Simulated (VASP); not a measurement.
GdZn, 2 atoms in the cell. The structure is cubic, space group Pm-3m (No. 221). Conventional cell: a = 3.594 Å, b = 3.594 Å, c = 3.594 Å, α = 90.00°, β = 90.00°, γ = 90.00°. Around Gd (site symmetry m-3m) lie 8 Zn at 3.11 Å. Zn (site symmetry m-3m) has 8 Gd at 3.11 Å as nearest neighbours. 

| Item | Value |
| --- | --- |
| Program | VASP 6.6.1 |
| Task | single point |
| Functional | PBE |
| Dispersion | D3(BJ) |
| Potentials or basis | VASP PAW PBE potentials, release 64 (Gd, Zn) |
| Cutoff | 520 eV |
| k mesh | 6 × 6 × 6 |
| Occupations | fermi-dirac, width 0.05 eV |
| Spin | collinear spin, typed start |
| Starting moments | [4.9, 0.0] μB |
| Dipole correction | no |
| Further INCAR settings | ALGO = Normal; EDIFF = 1e-07; NBANDS = 26 |

Potentials or basis: VASP PAW PBE potentials, release 64 (Gd, Zn).

Launch:

```bash
$ cat potpaw_PBE.64/Gd/POTCAR potpaw_PBE.64/Zn/POTCAR > POTCAR
$ mpirun -np 1 vasp_std > vasp.out
```

Hardware: 1 thread of Intel(R) Xeon(R) 6975P-C (Granite Rapids) (shared host).

Task: How long does it take, and how much memory?

Result: It took 54 s on 1 thread of Intel(R) Xeon(R) 6975P-C (Granite Rapids), with other jobs on the host, peak memory 0.22 GiB. Counts: scf iterations 32, k points 20.
